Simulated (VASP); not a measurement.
TiOs, 2 atoms in the cell. It takes space group Pm-3m (No. 221, cubic). Conventional cell: a = 3.080 Å, b = 3.080 Å, c = 3.080 Å, α = 90.00°, β = 90.00°, γ = 90.00°. Os (site symmetry m-3m) has 8 Ti at 2.67 Å as nearest neighbours. Ti (site symmetry m-3m) has 8 Os at 2.67 Å as nearest neighbours. 

- Program: VASP 6.6.1
- Task: relaxation of cell and atoms
- Functional: PBEsol
- Potentials or basis: VASP PAW PBE potentials, release 64 (Os, Ti_sv)
- Cutoff: 600 eV
- k mesh: 7 × 7 × 7
- Occupations: fermi-dirac, width 0.05 eV
- Spin: spin-orbit coupling, no magnetisation
- Further INCAR settings: ALGO = Normal; EDIFF = 1e-06; IBRION = 2; EDIFFG = -0.01; NSW = 60; ISIF = 3

Potentials or basis: VASP PAW PBE potentials, release 64 (Os, Ti_sv).

The run is started by

```console
$ cat potpaw_PBE.64/Os/POTCAR potpaw_PBE.64/Ti_sv/POTCAR > POTCAR
$ mpirun -np 1 vasp_ncl > vasp.out
```

Hardware: 1 thread of Intel(R) Xeon(R) Platinum 8488C (Sapphire Rapids), on a shared host.

Problem. Estimate the wall time of this run.

Solution. Wall time 98 s on 1 thread of Intel(R) Xeon(R) Platinum 8488C (Sapphire Rapids), with other jobs on the host, peak memory 0.26 GiB. Counts: scf iterations 38, k points 20, ion steps 3.
